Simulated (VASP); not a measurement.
# Li2Ca (Fd-3m) in VASP: a series of runs

Runs on Li2Ca. Level: r2SCAN. Tasks: relaxation of cell and atoms, single point.

Program: VASP 6.6.1. These are calculated values, not measurements. Logs are shortened: lines on timing, memory, paths and dates and some standing lists are left out, and cuts for length are marked.

### Step 1. The cell of the first run

Symmetry: Fd-3m, No. 227, cubic system. The conventional cell has a = 8.726 Å, b = 8.726 Å, c = 8.726 Å, α = 90.00°, β = 90.00°, γ = 90.00°. Li (site symmetry -3m) has 6 Li at 3.09 Å and 6 Ca at 3.62 Å within 4.1 Å. Within 4.8 Å of Ca (site symmetry -43m) lie 12 Li at 3.62 Å and 4 Ca at 3.78 Å.

### Step 2. Relaxation of cell and atoms, r2SCAN, target pressure 3 GPa, at which the enthalpy is minimised

The input, POSCAR:

```
Li2Ca
1.0
    0.0000000000      4.3629185944      4.3629185944
    4.3629185944      0.0000000000      4.3629185944
    4.3629185944      4.3629185944      0.0000000000
Li Ca
4 2
Direct
    0.1250000000      0.1250000000      0.1250000000
    0.6250000000      0.1250000000      0.1250000000
    0.1250000000      0.1250000000      0.6250000000
    0.1250000000      0.6250000000      0.1250000000
    0.5000000000      0.5000000000      0.5000000000
    0.7500000000      0.7500000000      0.7500000000
```

The input, INCAR.step1:

```
SYSTEM = Li2Ca
PREC     = Accurate       ! precision mode
ENCUT    = 600            ! plane-wave cutoff, eV
ISMEAR   = 0              ! smearing method
SIGMA    = 0.1            ! smearing width, eV
LREAL    = .FALSE.        ! projectors in reciprocal space
LASPH    = .TRUE.         ! aspherical terms in the spheres
NELM     = 60             ! most SCF steps
GGA      = PE             ! functional
ALGO     = Normal         ! electronic algorithm
EDIFF    = 1E-4           ! SCF threshold, eV
LWAVE    = .TRUE.         ! write WAVECAR
LCHARG   = .FALSE.        ! write CHGCAR
```

The input, INCAR.step2:

```
SYSTEM = Li2Ca
PREC     = Accurate       ! precision mode
ENCUT    = 600            ! plane-wave cutoff, eV
EDIFF    = 1E-7           ! SCF threshold, eV
ISMEAR   = 0              ! smearing method
SIGMA    = 0.1            ! smearing width, eV
LREAL    = .FALSE.        ! projectors in reciprocal space
LASPH    = .TRUE.         ! aspherical terms in the spheres
NELM     = 60             ! most SCF steps
ALGO     = Normal         ! electronic algorithm
ISIF     = 3              ! what is computed and relaxed
LWAVE    = .FALSE.        ! write WAVECAR
LCHARG   = .FALSE.        ! write CHGCAR
METAGGA  = R2SCAN         ! meta-GGA
LMIXTAU  = .TRUE.       
IBRION   = 2              ! ionic algorithm
NSW      = 70             ! ionic steps
EDIFFG   = -0.008         ! ionic threshold
PSTRESS  = 30.0         
ISTART   = 1
```

The input, KPOINTS:

```
Automatic mesh
0
G
  8 8 8
  0 0 0
```

Potentials or basis: VASP PAW PBE potentials, release 64 (Li_sv, Ca_sv).

Run with:

```
$ cat potpaw_PBE.64/Li_sv/POTCAR potpaw_PBE.64/Ca_sv/POTCAR > POTCAR
$ cp INCAR.step1 INCAR
$ mpirun -np 1 vasp_std > vasp.out
$ cp INCAR.step2 INCAR
$ mpirun -np 1 vasp_std > vasp.out
```

OUTCAR:

```text
SYSTEM = Li2Ca
   PREC = Accurate
   ENCUT = 600
   EDIFF = 1E-7
   ISMEAR = 0
   LREAL = .FALSE.
   LASPH = .TRUE.
   NELM = 60
   ISIF = 3
   METAGGA = R2SCAN
   IBRION = 2
   NSW = 70
   EDIFFG = -0.008
   PSTRESS = 30.0
   ISTART = 1

 ion  position               nearest neighbor table
   1  0.125  0.125  0.125-
   2  0.625  0.125  0.125-
   3  0.125  0.125  0.625-
   4  0.125  0.625  0.125-
   5  0.500  0.500  0.500-
   6  0.750  0.750  0.750-

  LATTYP: Found a face centered cubic cell.
 ALAT       =     8.7258371888

  Lattice vectors:

 A1 = (   0.0000000000,   4.3629185944,   4.3629185944)
 A2 = (   4.3629185944,   0.0000000000,   4.3629185944)
 A3 = (   4.3629185944,   4.3629185944,   0.0000000000)

Analysis of symmetry for initial positions (statically):
=====================================================================
 Subroutine PRICEL returns:
 Original cell was already a primitive cell.

 Routine SETGRP: Setting up the symmetry group for a
 face centered cubic supercell.

 Subroutine GETGRP returns: Found 48 space group operations
 (whereof 24 operations were pure point group operations)
 out of a pool of 48 trial point group operations.

The static configuration has the point symmetry T_d .
 The point group associated with its full space group is O_h .

Analysis of symmetry for dynamics (positions and initial velocities):
=====================================================================
 Subroutine PRICEL returns:
 Original cell was already a primitive cell.

 Routine SETGRP: Setting up the symmetry group for a
 face centered cubic supercell.

 Subroutine GETGRP returns: Found 48 space group operations
 (whereof 24 operations were pure point group operations)
 out of a pool of 48 trial point group operations.

The dynamic configuration has the point symmetry T_d .
 The point group associated with its full space group is O_h .

 Subroutine INISYM returns: Found 48 space group operations
 (whereof 24 operations are pure point group operations),
 and found     1 'primitive' translations

----------------------------------------------------------------------------------------

                                     Primitive cell

  volume of cell :     166.0968

  direct lattice vectors                    reciprocal lattice vectors
     0.000000000  4.362918594  4.362918594    -0.114602184  0.114602184  0.114602184
     4.362918594  0.000000000  4.362918594     0.114602184 -0.114602184  0.114602184
     4.362918594  4.362918594  0.000000000     0.114602184  0.114602184 -0.114602184

  length of vectors
     6.170098648  6.170098648  6.170098648     0.198496806  0.198496806  0.198496806

  position of ions in fractional coordinates (direct lattice)
     0.125000000  0.125000000  0.125000000
     0.625000000  0.125000000  0.125000000
     0.125000000  0.125000000  0.625000000
     0.125000000  0.625000000  0.125000000
     0.500000000  0.500000000  0.500000000
     0.750000000  0.750000000  0.750000000

  ion indices of the primitive-cell ions
   primitive index   ion index
                 1           1
                 2           2
                 3           3
                 4           4
                 5           5
                 6           6

----------------------------------------------------------------------------------------

 KPOINTS: Automatic mesh

Automatic generation of k-mesh.
 Grid dimensions read from file:
 generate k-points for:    8    8    8

 Generating k-lattice:

  Cartesian coordinates                     Fractional coordinates (reciprocal lattice)
    -0.014325273  0.014325273  0.014325273     0.125000000  0.000000000  0.000000000
     0.014325273 -0.014325273  0.014325273     0.000000000  0.125000000  0.000000000
     0.014325273  0.014325273 -0.014325273     0.000000000  0.000000000  0.125000000

  Length of vectors
     0.024812101  0.024812101  0.024812101

  Shift w.r.t. Gamma in fractional coordinates (k-lattice)
     0.000000000  0.000000000  0.000000000

 Subroutine IBZKPT returns following result:
 ===========================================

 Found     29 irreducible k-points:

 Following reciprocal coordinates:
            Coordinates               Weight
  0.000000  0.000000  0.000000      1.000000
  0.125000  0.000000  0.000000      8.000000
  0.250000  0.000000  0.000000      8.000000
  0.375000  0.000000  0.000000      8.000000
  0.500000  0.000000  0.000000      4.000000
  0.125000  0.125000  0.000000      6.000000
[... 16 lines left out ...]
  0.500000  0.250000  0.125000     48.000000
 -0.375000  0.250000  0.125000     24.000000
 [... further k-points ...]
   k-points           NKPTS =     29   k-points in BZ     NKDIM =     29   number of bands    NBANDS=     20
   number of dos      NEDOS =    301   number of ions     NIONS =      6
   total plane-waves  NPLWV = 125000
   dimension x,y,z NGX =    50 NGY =   50 NGZ =   50
   dimension x,y,z NGXF=   100 NGYF=  100 NGZF=  100
   ions per type =               4   2
   NGX,Y,Z   is equivalent  to a cutoff of  13.47, 13.47, 13.47 a.u.
   NGXF,Y,Z  is equivalent  to a cutoff of  26.94, 26.94, 26.94 a.u.
 SYSTEM =  Li2Ca
   PREC   = accura    normal or accurate (medium, high low for compatibility)
   ISTART =      1    job   : 0-new  1-cont  2-samecut
   ICHARG =      0    charge: 1-file 2-atom 10-const
   ISPIN  =      1    spin polarized calculation?
   LNONCOLLINEAR =      F non collinear calculations
   LSORBIT =      F    spin-orbit coupling
   LASPH  =      T    aspherical Exc in radial PAW
   ENCUT  =  600.0 eV  44.10 Ry    6.64 a.u.  12.32 12.32 12.32*2*pi/ulx,y,z
   NELM   =     60;   NELMIN=  2; NELMDL=  0     # of ELM steps
   EDIFF  = 0.1E-06   stopping-criterion for ELM
   LREAL  =      F    real-space projection
   EDIFFG = -.8E-02   stopping-criterion for IOM
   NSW    =     70    number of steps for IOM
   IBRION =      2    ionic relax: 0-MD 1-quasi-New 2-CG
   NFREE  =      1    steps in history (QN), initial steepest desc. (CG)
   ISIF   =      3    stress and relaxation
   ISYM   =      2    0-nonsym 1-usesym 2-fastsym
   POTIM  = 0.5000    time-step for ionic-motion
   TEBEG  =    0.0;   TEEND  =   0.0 temperature during run
   PSTRESS=   30.0 pullay stress
   NELECT =      32.0000    total number of electrons
   NUPDOWN=      -1.0000    fix difference up-down
   EMIN   =  10.00;   EMAX   =-10.00  energy-range for DOS
   EFERMI =   0.00;   METHOD = LEGACY
   ISMEAR =     0;   SIGMA  =   0.10  broadening in eV -4-tet -1-fermi 0-gaus
   EFERMI_NEDOS =   21; number of points for ismear=-14 and -15
   IALGO  =     38    algorithm
   IMIX   =      4    mixing-type and parameters
     AMIX     =   0.40;   BMIX     =  1.00
     AMIX_MAG =   1.60;   BMIX_MAG =  1.00
  volume/ion in A,a.u.               =      27.68       186.81
  Fermi-wavevector in a.u.,A,eV,Ry     =   0.945521  1.786775 12.163737  0.894009
  Thomas-Fermi vector in A             =   2.073430
   LORBIT       =      0    0 simple, 1 ext, 2 COOP (PROOUT), +10 PAW based schemes
   METAGGA = R2SCAN    functional components
   LHFCALC =     F    Hartree Fock is set to
   AEXX    =    0.0000 exact exchange contribution
   IVDW    =     0    specifies the selected vdW correction
   LEPSILON=     F    determine dielectric tensor
   LRPA    =     F    only Hartree local field effects (RPA)
 conjugate gradient relaxation of ions
 non-spin polarized calculation
 Gauss-broadening in eV      SIGMA  =   0.10
  energy-cutoff  :      600.00
  volume of cell :      166.10
 maximum number of plane-waves:      5579
 NGX is ok and might be reduce to    50
   NGX = 25   NGY = 25   NGZ = 25

--------------------------------------- Ionic step        1  -------------------------------------------

 number of electron      32.0000004 magnetization

 Free energy of the ion-electron system (eV)
  ---------------------------------------------------
  ext. energy  EPLUGINS =         0.00000000
  ---------------------------------------------------
  free energy    TOTEN  =       -23.73479851 eV

  energy without entropy =      -23.71746834  energy(sigma->0) =      -23.72613342

------------------------ aborting loop because EDIFF is reached ----------------------------------------

  FORCE on cell =-STRESS in cart. coord.  units (eV):
  Direction    XX          YY          ZZ          XY          YZ          ZX
  --------------------------------------------------------------------------------------
  -------------------------------------------------------------------------------------
  Total        0.2884446      0.2884446      0.2884446      0.0000000      0.0000000      0.0000000
  in kB        2.7823494      2.7823494      2.7823494      0.0000000      0.0000000      0.0000000
  external PRESSURE =     -27.2176506 kB  Pullay stress =      30.0000000 kB
[... 69 lines left out ...]
  enthalpy is  TOTEN    =       -20.7628459641 eV   P V=        2.9031717456

--------------------------------------- Ionic step        3  -------------------------------------------

 number of electron      32.0000008 magnetization

 Free energy of the ion-electron system (eV)
  ---------------------------------------------------
  ext. energy  EPLUGINS =         0.00000000
  ---------------------------------------------------
  free energy    TOTEN  =       -23.54982252 eV

  energy without entropy =      -23.53174953  energy(sigma->0) =      -23.54078603

 E-fermi :   1.8192     XC(G=0):  -8.1974

 val. band max:        1.7872800689   @ k =   0.5000   0.1250   0.0000
 cond. band min:       1.8285877540   @ k =  -0.2500   0.2500   0.0000
 fundamental gap:      0.0413076851
 Fermi energy:         1.8192340083

 k-point     1 :       0.0000    0.0000    0.0000
  band No.  band energies     occupation
      1     -45.9865      2.00000
      2     -45.9681      2.00000
      3     -45.9681      2.00000
      4     -45.9680      2.00000
      5     -41.8246      2.00000
      6     -41.7997      2.00000
[... 12 lines left out ...]
     19       2.3546      0.00000
[... 513 lines left out ...]
      4     -45.9680      2.00000
      5     -41.8166      2.00000
      6     -41.8078      2.00000
[... 12 lines left out ...]
     19       3.2104      0.00000
     20       3.2266      0.00000

 [... further k-points ...]

------------------------ aborting loop because EDIFF is reached ----------------------------------------

  FORCE on cell =-STRESS in cart. coord.  units (eV):
  Direction    XX          YY          ZZ          XY          YZ          ZX
  --------------------------------------------------------------------------------------
  -------------------------------------------------------------------------------------
  Total        2.7445680      2.7445680      2.7445680      0.0000000      0.0000000     -0.0000000
  in kB       29.8735484     29.8735484     29.8735484      0.0000000      0.0000000     -0.0000000
  external PRESSURE =      -0.1264516 kB  Pullay stress =      30.0000000 kB
[... 21 lines left out ...]
  FREE ENERGIE OF THE ION-ELECTRON SYSTEM (eV)
  ---------------------------------------------------
  free  energy   TOTEN  =       -23.5498225178 eV

  energy  without entropy=      -23.5317495334  energy(sigma->0) =      -23.54078603

  enthalpy is  TOTEN    =       -20.7936370826 eV   P V=        2.7561854352

 reached required accuracy - stopping structural energy minimisation
```

Wall time 32 min (1 thread of Intel Xeon 8259CL, shared host); peak memory 0.49 GiB.

What came out:

```
Free energy                                                : -23.5498 eV
Relaxed volume                                             : 24.53 Å³/atom
Relaxed cell                                               : a = 5.927 Å, b = 5.927 Å, c = 5.927 Å, α = 60.00°, β = 60.00°, γ = 60.00°
Space group after relaxing (to 0.1 Å)                      : Fd-3m (No. 227)
Energy change on relaxing (the run minimises the enthalpy) : +30.8 meV/atom
Ionic steps                                                : 3
Pressure after relaxing                                    : 3.0 GPa
Band gap on the k mesh                                     : zero (bands 16 and 17 overlap by 0.66 eV)
```

The path:
| step | energy change (eV) | largest force (eV/Å) | pressure (GPa) | volume (Å³) |
| --- | --- | --- | --- | --- |
| 1 | 0.0000 | 0.0000 | 0.28 | 166.10 |
| 2 | 0.0688 | 0.0000 | 1.73 | 155.05 |
| 3 | 0.1850 | 0.0000 | 2.99 | 147.20 |

Final structure:
```
Li Ca
1.0
     0.00000    4.19073    4.19073
     4.19073    0.00000    4.19073
     4.19073    4.19073    0.00000
Li Ca
4 2
Cartesian
  1.0477 1.0477 1.0477
  1.0477 3.1430 3.1430
  3.1430 3.1430 1.0477
  3.1430 1.0477 3.1430
  4.1907 4.1907 4.1907
  6.2861 6.2861 6.2861
```

Caveat: the cutoff is under 1.25 times the usual one of these potentials, so pressure, stress and relaxed cells hold a basis-set (Pulay) error; the cell is relaxed towards a set pressure, so the run minimises the enthalpy, not the energy; the PAW data sets were made with another functional, which shifts forces and pressure a little.

### Step 3. Single point, r2SCAN

This run uses another cell than the first one, of 28.48 Å³/atom.

POSCAR: that of step 2 with these lines changed.

```diff
@@ -2,5 +2,5 @@
 1.0
-    0.0000000000      4.3629185944      4.3629185944
-    4.3629185944      0.0000000000      4.3629185944
-    4.3629185944      4.3629185944      0.0000000000
+    0.0000000000      4.4042583800      4.4042583800
+    4.4042583800      0.0000000000      4.4042583800
+    4.4042583800      4.4042583800      0.0000000000
 Li Ca
```

The input, INCAR.step1:

```
PREC = Accurate
ENCUT = 520
ISMEAR = 0
SIGMA = 0.1
LREAL = F
LASPH = T
NELM = 80
NBANDS = 25
GGA = PE
ALGO = Normal
EDIFF = 1E-4
LWAVE = T
LCHARG = F
```

The input, INCAR.step2:

```
PREC = Accurate
ENCUT = 520
EDIFF = 1E-6
ISMEAR = 0
SIGMA = 0.1
LREAL = F
LASPH = T
NELM = 80
ALGO = Normal
ISIF = 2
LWAVE = F
LCHARG = F
METAGGA = R2SCAN
LMIXTAU = T
NBANDS = 25
ISTART = 1
```

The input, KPOINTS:

```
Automatic mesh
0
Gamma
  8 8 8
```

Potentials or basis: VASP PAW PBE potentials, release 64 (Li_sv, Ca_sv).

Run with:

```
$ cat potpaw_PBE.64/Li_sv/POTCAR potpaw_PBE.64/Ca_sv/POTCAR > POTCAR
$ cp INCAR.step1 INCAR
$ mpirun -np 1 vasp_std > vasp.out
$ cp INCAR.step2 INCAR
$ mpirun -np 1 vasp_std > vasp.out
```

It took 14 min on 1 thread of Intel Xeon Platinum 8375C at 2.90GHz (Ice Lake), shared host; peak memory 0.42 GiB.

The run converged. Its results:

* Free energy: -23.7353 eV
* Band gap on the k mesh: zero (bands 16 and 17 overlap by 0.76 eV)

Levels at points of the mesh, in eV from the Fermi level:
| k point | band 14 | band 15 | band 16 | band 17 | band 18 | band 19 |
| --- | --- | --- | --- | --- | --- | --- |
| (0.00, 0.00, 0.00) | 0.19 | 0.19 | 0.19 | 0.54 | 0.61 | 0.61 |
| (0.50, 0.00, 0.00) | -2.48 | 0.16 | 0.16 | 0.39 | 0.45 | 0.45 |
| (0.50, 0.50, 0.00) | -2.22 | -0.78 | -0.78 | -0.41 | -0.41 | 1.91 |

Caveat: the cutoff is under 1.25 times the usual one of these potentials, so pressure, stress and relaxed cells hold a basis-set (Pulay) error; the PAW data sets were made with another functional, which shifts forces and pressure a little.

### Step 4. Single point, r2SCAN

This run uses another cell than the first one, of 28.94 Å³/atom.

POSCAR: that of step 3 with these lines changed.

```diff
@@ -2,5 +2,5 @@
 1.0
-    0.0000000000      4.4042583800      4.4042583800
-    4.4042583800      0.0000000000      4.4042583800
-    4.4042583800      4.4042583800      0.0000000000
+    0.0000000000      4.4280000000      4.4280000000
+    4.4280000000      0.0000000000      4.4280000000
+    4.4280000000      4.4280000000      0.0000000000
 Li Ca
```

The input, INCAR.step1:

```
SYSTEM = Li2Ca
ALGO = Normal
EDIFF = 1E-4
ENCUT = 520
GGA = PE
ISMEAR = 0
LASPH = .TRUE.
LCHARG = .FALSE.
LREAL = .FALSE.
LWAVE = .TRUE.
NBANDS = 25
NELM = 60
PREC = Accurate
SIGMA = 0.1
```

The input, INCAR.step2:

```
SYSTEM = Li2Ca
ALGO = Normal
EDIFF = 1E-7
ENCUT = 520
ISIF = 2
ISMEAR = 0
ISTART = 1
LASPH = .TRUE.
LCHARG = .FALSE.
LMIXTAU = .TRUE.
LREAL = .FALSE.
LWAVE = .FALSE.
METAGGA = R2SCAN
NBANDS = 25
NELM = 60
PREC = Accurate
SIGMA = 0.1
```

The input, KPOINTS:

```
k-points
0
G
  8 8 8
  0 0 0
```

Run with:

```
$ cat potpaw_PBE.64/Li_sv/POTCAR potpaw_PBE.64/Ca_sv/POTCAR > POTCAR
$ cp INCAR.step1 INCAR
$ mpirun -np 1 vasp_std > vasp.out
$ cp INCAR.step2 INCAR
$ mpirun -np 1 vasp_std > vasp.out
```

Wall time 17 min (1 thread of Intel Xeon Platinum 8375C at 2.90GHz (Ice Lake), shared host); peak memory 0.42 GiB.

It converged, with:

```yaml
Free_energy: -23.7356 eV
Band_gap_on_the_k_mesh: zero (bands 16 and 17 overlap by 0.77 eV)
```

Levels at points of the mesh, in eV from the Fermi level:
| k point | band 13 | band 14 | band 15 | band 16 | band 17 | band 18 | band 19 | band 20 |
| --- | --- | --- | --- | --- | --- | --- | --- | --- |
| (0.00, 0.00, 0.00) | -4.06 | 0.19 | 0.19 | 0.19 | 0.54 | 0.62 | 0.62 | 0.96 |
| (0.50, 0.00, 0.00) | -2.83 | -2.46 | 0.17 | 0.17 | 0.39 | 0.44 | 0.44 | 1.06 |
| (0.50, 0.50, 0.00) | -2.20 | -2.20 | -0.77 | -0.77 | -0.41 | -0.41 | 1.90 | 1.90 |

Caveat: the cutoff is under 1.25 times the usual one of these potentials, so pressure, stress and relaxed cells hold a basis-set (Pulay) error; the PAW data sets were made with another functional, which shifts forces and pressure a little.

[end of part 1 of 2]

The gap in the log of VASP goes by the Fermi energy; the results here count the filled bands.